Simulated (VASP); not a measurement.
# HfC in VASP: relaxation of the atoms with PBEsol

Aim: the relaxation of the atoms of HfC with PBEsol.

Program: VASP 6.6.1. These are calculated values, not measurements. Logs are shortened: lines on timing, memory, paths and dates and some standing lists are left out, and cuts for length are marked.

### Step 1. The cell of the first run

The cell holds a slab with vacuum, 8 atoms: a = 3.258 Å, b = 3.258 Å, c = 23.911 Å, α = 90.00°, β = 90.00°, γ = 90.00°.

### Step 2. Relaxation of the atoms, PBEsol

File INCAR:

```
PREC = Accurate
ENCUT = 520
EDIFF = 1E-6
ISMEAR = 0
SIGMA = 0.1
LREAL = False
LASPH = True
NELM = 80
ALGO = Normal
ISIF = 2
LWAVE = False
LCHARG = False
LDIPOL = True
IDIPOL = 3
DIPOL = 0.5 0.5 0.500
GGA = PS
IBRION = 2
NSW = 90
EDIFFG = -0.03
```

File KPOINTS:

```
regular mesh
0
Gamma
  9 9 1
```

File POSCAR:

```
HfC
1.0
    3.2578677675      0.0000000000      0.0000000000
    0.0000000000      3.2578677675      0.0000000000
    0.0000000000      0.0000000000     23.9109811718
Hf C
4 4
Selective dynamics
Direct
    0.0000000000      0.0000000000      0.3554852032  F F F
    0.5000000000      0.5000000000      0.4518284011  F F F
    0.0000000000      0.0000000000      0.5481715989  T T T
    0.5000000000      0.5000000000      0.6445147968  T T T
    0.5000000000      0.5000000000      0.3554852032  F F F
    0.0000000000      0.0000000000      0.4518284011  F F F
    0.5000000000      0.5000000000      0.5481715989  T T T
    0.0000000000      0.0000000000      0.6445147968  T T T
```

Potentials or basis: VASP PAW PBE potentials, release 64 (Hf_pv, C).

Started as:

```sh
> cat potpaw_PBE.64/Hf_pv/POTCAR potpaw_PBE.64/C/POTCAR > POTCAR
> mpirun -np 1 vasp_std > vasp.out
```

OUTCAR:

```text
PREC = Accurate
   ENCUT = 520
   EDIFF = 1E-6
   ISMEAR = 0
   LREAL = False
   LASPH = True
   NELM = 80
   ISIF = 2
   GGA = PS
   IBRION = 2
   NSW = 90
   EDIFFG = -0.03

 ion  position               nearest neighbor table
   1  0.000  0.000  0.355-   5 2.30   5 2.30   5 2.30   5 2.30   6 2.30   2 3.26   2 3.26   2 3.26
                             2 3.26
   2  0.500  0.500  0.452-   7 2.30   6 2.30   6 2.30   6 2.30   6 2.30   5 2.30   3 3.26   3 3.26
                             3 3.26   3 3.26   1 3.26   1 3.26   1 3.26   1 3.26
   3  0.000  0.000  0.548-   6 2.30   7 2.30   7 2.30   7 2.30   7 2.30   8 2.30   2 3.26   2 3.26
                             2 3.26   2 3.26   4 3.26   4 3.26   4 3.26   4 3.26
   4  0.500  0.500  0.645-   8 2.30   8 2.30   8 2.30   8 2.30   7 2.30   3 3.26   3 3.26   3 3.26
                             3 3.26
   5  0.500  0.500  0.355-   1 2.30   1 2.30   1 2.30   1 2.30   2 2.30
   6  0.000  0.000  0.452-   3 2.30   2 2.30   2 2.30   2 2.30   2 2.30   1 2.30
   7  0.500  0.500  0.548-   2 2.30   3 2.30   3 2.30   3 2.30   3 2.30   4 2.30
   8  0.000  0.000  0.645-   4 2.30   4 2.30   4 2.30   4 2.30   3 2.30

  LATTYP: Found a simple tetragonal cell.
 ALAT       =     3.2578677675
 C/A-ratio  =     7.3394572396

  Lattice vectors:

 A1 = (   3.2578677675,   0.0000000000,   0.0000000000)
 A2 = (   0.0000000000,   3.2578677675,   0.0000000000)
 A3 = (   0.0000000000,   0.0000000000,  23.9109811718)

Analysis of symmetry for initial positions (statically):
=====================================================================
 Subroutine PRICEL returns:
 Original cell was already a primitive cell.

 Routine SETGRP: Setting up the symmetry group for a
 simple tetragonal supercell.

 Subroutine GETGRP returns: Found 16 space group operations
 (whereof  8 operations were pure point group operations)
 out of a pool of 16 trial point group operations.

The static configuration has the point symmetry C_4v.
 The point group associated with its full space group is D_4h.

Analysis of symmetry for dynamics (positions and initial velocities):
=====================================================================
 Subroutine PRICEL returns:
 Original cell was already a primitive cell.

 Routine SETGRP: Setting up the symmetry group for a
 simple tetragonal supercell.

 Subroutine GETGRP returns: Found 16 space group operations
 (whereof  8 operations were pure point group operations)
 out of a pool of 16 trial point group operations.

The dynamic configuration has the point symmetry C_4v.
 The point group associated with its full space group is D_4h.

Analysis of constrained symmetry for selective dynamics:
=====================================================================
 Subroutine PRICEL returns:
 Original cell was already a primitive cell.

 Routine SETGRP: Setting up the symmetry group for a
 simple tetragonal supercell.

 Subroutine GETGRP returns: Found  8 space group operations
 (whereof  8 operations were pure point group operations)
 out of a pool of 16 trial point group operations.

The constrained configuration has the point symmetry C_4v.

 Subroutine INISYM returns: Found  8 space group operations
 (whereof  8 operations are pure point group operations),
 and found     1 'primitive' translations

----------------------------------------------------------------------------------------

                                     Primitive cell

  volume of cell :     253.7840

  direct lattice vectors                    reciprocal lattice vectors
     3.257867768  0.000000000  0.000000000     0.306949229  0.000000000  0.000000000
     0.000000000  3.257867768  0.000000000     0.000000000  0.306949229  0.000000000
     0.000000000  0.000000000 23.910981172     0.000000000  0.000000000  0.041821789

  length of vectors
     3.257867768  3.257867768 23.910981172     0.306949229  0.306949229  0.041821789

  position of ions in fractional coordinates (direct lattice)
     0.000000000  0.000000000  0.355485203
     0.500000000  0.500000000  0.451828401
     0.000000000  0.000000000  0.548171599
     0.500000000  0.500000000  0.644514797
     0.500000000  0.500000000  0.355485203
     0.000000000  0.000000000  0.451828401
     0.500000000  0.500000000  0.548171599
     0.000000000  0.000000000  0.644514797

  ion indices of the primitive-cell ions
   primitive index   ion index
                 1           1
                 2           2
                 3           3
                 4           4
                 5           5
                 6           6
                 7           7
                 8           8

----------------------------------------------------------------------------------------

 KPOINTS: regular mesh

Automatic generation of k-mesh.
[... 31 lines left out ...]
  0.444444  0.111111  0.000000      8.000000
  0.222222  0.222222  0.000000      4.000000
  0.333333  0.222222  0.000000      8.000000
  0.444444  0.222222  0.000000      8.000000
  0.333333  0.333333  0.000000      4.000000
  0.444444  0.333333  0.000000      8.000000
  0.444444  0.444444  0.000000      4.000000
   k-points           NKPTS =     15   k-points in BZ     NKDIM =     15   number of bands    NBANDS=     33
   number of dos      NEDOS =    301   number of ions     NIONS =      8
   total plane-waves  NPLWV = 103680
   dimension x,y,z NGX =    24 NGY =   24 NGZ =  180
   dimension x,y,z NGXF=    48 NGYF=   48 NGZF=  360
   ions per type =               4   4
   NGX,Y,Z   is equivalent  to a cutoff of  12.25, 12.25, 12.51 a.u.
   NGXF,Y,Z  is equivalent  to a cutoff of  24.49, 24.49, 25.03 a.u.
 SYSTEM =  unknown system
   PREC   = accura    normal or accurate (medium, high low for compatibility)
   ISTART =      0    job   : 0-new  1-cont  2-samecut
   ICHARG =      2    charge: 1-file 2-atom 10-const
   ISPIN  =      1    spin polarized calculation?
   LNONCOLLINEAR =      F non collinear calculations
   LSORBIT =      F    spin-orbit coupling
   LASPH  =      T    aspherical Exc in radial PAW
   ENCUT  =  520.0 eV  38.22 Ry    6.18 a.u.   6.06  6.06 44.46*2*pi/ulx,y,z
   NELM   =     80;   NELMIN=  2; NELMDL= -5     # of ELM steps
   EDIFF  = 0.1E-05   stopping-criterion for ELM
   LREAL  =      F    real-space projection
   EDIFFG = -.3E-01   stopping-criterion for IOM
   NSW    =     90    number of steps for IOM
   IBRION =      2    ionic relax: 0-MD 1-quasi-New 2-CG
   NFREE  =      1    steps in history (QN), initial steepest desc. (CG)
   ISIF   =      2    stress and relaxation
   ISYM   =      2    0-nonsym 1-usesym 2-fastsym
   POTIM  = 0.5000    time-step for ionic-motion
   TEBEG  =    0.0;   TEEND  =   0.0 temperature during run
   PSTRESS=    0.0 pullay stress
   NELECT =      56.0000    total number of electrons
   NUPDOWN=      -1.0000    fix difference up-down
   EMIN   =  10.00;   EMAX   =-10.00  energy-range for DOS
   EFERMI =   0.00;   METHOD = LEGACY
   ISMEAR =     0;   SIGMA  =   0.10  broadening in eV -4-tet -1-fermi 0-gaus
   EFERMI_NEDOS =   21; number of points for ismear=-14 and -15
   IALGO  =     38    algorithm
   IMIX   =      4    mixing-type and parameters
     AMIX     =   0.40;   BMIX     =  1.00
     AMIX_MAG =   1.60;   BMIX_MAG =  1.00
  volume/ion in A,a.u.               =      31.72       214.08
  Fermi-wavevector in a.u.,A,eV,Ry     =   0.989273  1.869455 13.315487  0.978661
  Thomas-Fermi vector in A             =   2.120860
   LORBIT       =      0    0 simple, 1 ext, 2 COOP (PROOUT), +10 PAW based schemes
   GGA     = PS    functional components
   LHFCALC =     F    Hartree Fock is set to
   AEXX    =    0.0000 exact exchange contribution
   IVDW    =     0    specifies the selected vdW correction
   LEPSILON=     F    determine dielectric tensor
   LRPA    =     F    only Hartree local field effects (RPA)
 conjugate gradient relaxation of ions
 non-spin polarized calculation
 Gauss-broadening in eV      SIGMA  =   0.10
  energy-cutoff  :      520.00
  volume of cell :      253.78
 maximum number of plane-waves:      6890
   NGX = 13   NGY = 13   NGZ = 89

--------------------------------------- Ionic step        1  -------------------------------------------

 number of electron      56.0000015 magnetization

 Free energy of the ion-electron system (eV)
  ---------------------------------------------------
  ext. energy  EPLUGINS =         0.00000000
  ---------------------------------------------------
  free energy    TOTEN  =       -86.00464667 eV

  energy without entropy =      -86.00065327  energy(sigma->0) =      -86.00264997

 E-fermi :   0.1223     XC(G=0):  -5.6239

 val. band max:       -0.0513180332   @ k =   0.4444   0.4444   0.0000
 cond. band min:       0.1365315655   @ k =   0.0000   0.0000   0.0000
 fundamental gap:      0.1878495986
 Fermi energy:         0.1222799779

 k-point     1 :       0.0000    0.0000    0.0000
  band No.  band energies     occupation
      1     -30.2340      2.00000
      2     -30.2120      2.00000
      3     -29.7769      2.00000
      4     -29.6875      2.00000
      5     -29.6875      2.00000
      6     -29.6786      2.00000
[... 529 lines left out ...]
     32       1.8930      0.00000
     33       3.9172      0.00000

------------------------ aborting loop because EDIFF is reached ----------------------------------------

 vacuum level on the upper side and lower side of the slab       (xc-potential included)        -0.140        -0.136

  FORCE on cell =-STRESS in cart. coord.  units (eV):
  Direction    XX          YY          ZZ          XY          YZ          ZX
  --------------------------------------------------------------------------------------
  -------------------------------------------------------------------------------------
  Total       -5.1271934     -5.1271934     -4.1487209      0.0000000      0.0000000      0.0000000
  in kB      -32.3687536    -32.3687536    -26.1915077      0.0000000      0.0000000      0.0000000
  external PRESSURE =     -30.3096716 kB  Pullay stress =       0.0000000 kB
[... 23 lines left out ...]
  FREE ENERGIE OF THE ION-ELECTRON SYSTEM (eV)
  ---------------------------------------------------
  free  energy   TOTEN  =       -86.0046466671 eV

  energy  without entropy=      -86.0006532705  energy(sigma->0) =      -86.00264997

 dipolmoment           0.000000      0.000000     -0.048515 electrons x Angstroem

--------------------------------------- Ionic step        2  -------------------------------------------

 number of electron      56.0000014 magnetization

------------------------ aborting loop because EDIFF is reached ----------------------------------------
[... 73 lines left out ...]
  FREE ENERGIE OF THE ION-ELECTRON SYSTEM (eV)
  ---------------------------------------------------
  free  energy   TOTEN  =       -86.0656899175 eV

  energy  without entropy=      -86.0618393525  energy(sigma->0) =      -86.06376463

[... ionic steps 4 to 7 ...]

--------------------------------------- Ionic step        8  -------------------------------------------

 number of electron      56.0000016 magnetization

------------------------ aborting loop because EDIFF is reached ----------------------------------------
[... 79 lines left out ...]
--------------------------------------- Ionic step       10  -------------------------------------------

 number of electron      56.0000016 magnetization

 dipolmoment           0.000000      0.000000      0.019689 electrons x Angstroem

 Free energy of the ion-electron system (eV)
  ---------------------------------------------------
  ext. energy  EPLUGINS =         0.00000000
  ---------------------------------------------------
  free energy    TOTEN  =       -86.07218751 eV

  energy without entropy =      -86.06843960  energy(sigma->0) =      -86.07031355

 E-fermi :  -0.0468     XC(G=0):  -5.5691

 val. band max:       -0.0527925218   @ k =   0.3333   0.3333   0.0000
 cond. band min:       0.0788439531   @ k =   0.0000   0.0000   0.0000
 fundamental gap:      0.1316364750
 Fermi energy:        -0.0468036719

 k-point     1 :       0.0000    0.0000    0.0000
  band No.  band energies     occupation
      1     -30.3471      2.00000
      2     -30.1480      2.00000
      3     -29.8570      2.00000
      4     -29.8079      2.00000
      5     -29.8079      2.00000
      6     -29.6553      2.00000
[... 529 lines left out ...]
     32       1.9128      0.00000
     33       4.0127      0.00000

------------------------ aborting loop because EDIFF is reached ----------------------------------------

 vacuum level on the upper side and lower side of the slab       (xc-potential included)         0.156        -0.172

  FORCE on cell =-STRESS in cart. coord.  units (eV):
  Direction    XX          YY          ZZ          XY          YZ          ZX
  --------------------------------------------------------------------------------------
  -------------------------------------------------------------------------------------
  Total       -4.5874546     -4.5874546     -1.6624987      0.0000000      0.0000000      0.0000000
  in kB      -28.9613004    -28.9613004    -10.4956081      0.0000000      0.0000000      0.0000000
  external PRESSURE =     -22.8060696 kB  Pullay stress =       0.0000000 kB
[... 23 lines left out ...]
  FREE ENERGIE OF THE ION-ELECTRON SYSTEM (eV)
  ---------------------------------------------------
  free  energy   TOTEN  =       -86.0721875059 eV

  energy  without entropy=      -86.0684395951  energy(sigma->0) =      -86.07031355

 reached required accuracy - stopping structural energy minimisation

 vacuum level on the upper side and lower side of the slab         4.013         3.679
```

Wall time 11 min (1 thread of Intel Xeon Platinum 8488C (Sapphire Rapids), shared host); peak memory 0.37 GiB.

What came out:

```yaml
Free_energy: -86.0722 eV
Energy_gained_by_relaxing: 8.4 meV/atom
Ionic_steps: 10
Band_gap_on_the_k_mesh: zero (band 28 reaches 0.34 eV, above the bottom of band 29 at -0.22 eV)
```

Step by step:
```tsv
step	energy change (eV)	largest force on free atoms (eV/Å)	pressure (GPa)
1	0.0000	1.3245	-3.03
2	-0.0610	0.1599	-2.68
3	-0.0610	0.1446	-2.68
4	-0.0628	0.0928	-2.64
5	-0.0654	0.1178	-2.53
6	-0.0656	0.1355	-2.47
7	-0.0670	0.0838	-2.38
8	-0.0673	0.0744	-2.32
9	-0.0673	0.0805	-2.31
10	-0.0675	0.0097	-2.28
```

Final structure:
```
CELL_PARAMETERS angstrom
3.25787 0.00000 0.00000
0.00000 3.25787 0.00000
0.00000 0.00000 23.91098
ATOMIC_POSITIONS crystal
Hf 0.00000 0.00000 0.35549
Hf 0.50000 0.50000 0.45183
Hf 0.00000 0.00000 0.54679
Hf 0.50000 0.50000 0.64033
C 0.50000 0.50000 0.35549
C 0.00000 0.00000 0.45183
C 0.50000 0.50000 0.54798
C 0.00000 0.00000 0.64402
```

Caveat: the PAW data sets were made with another functional, which shifts forces and pressure a little; spin-orbit coupling is left out, which moves the levels of the heavy elements.
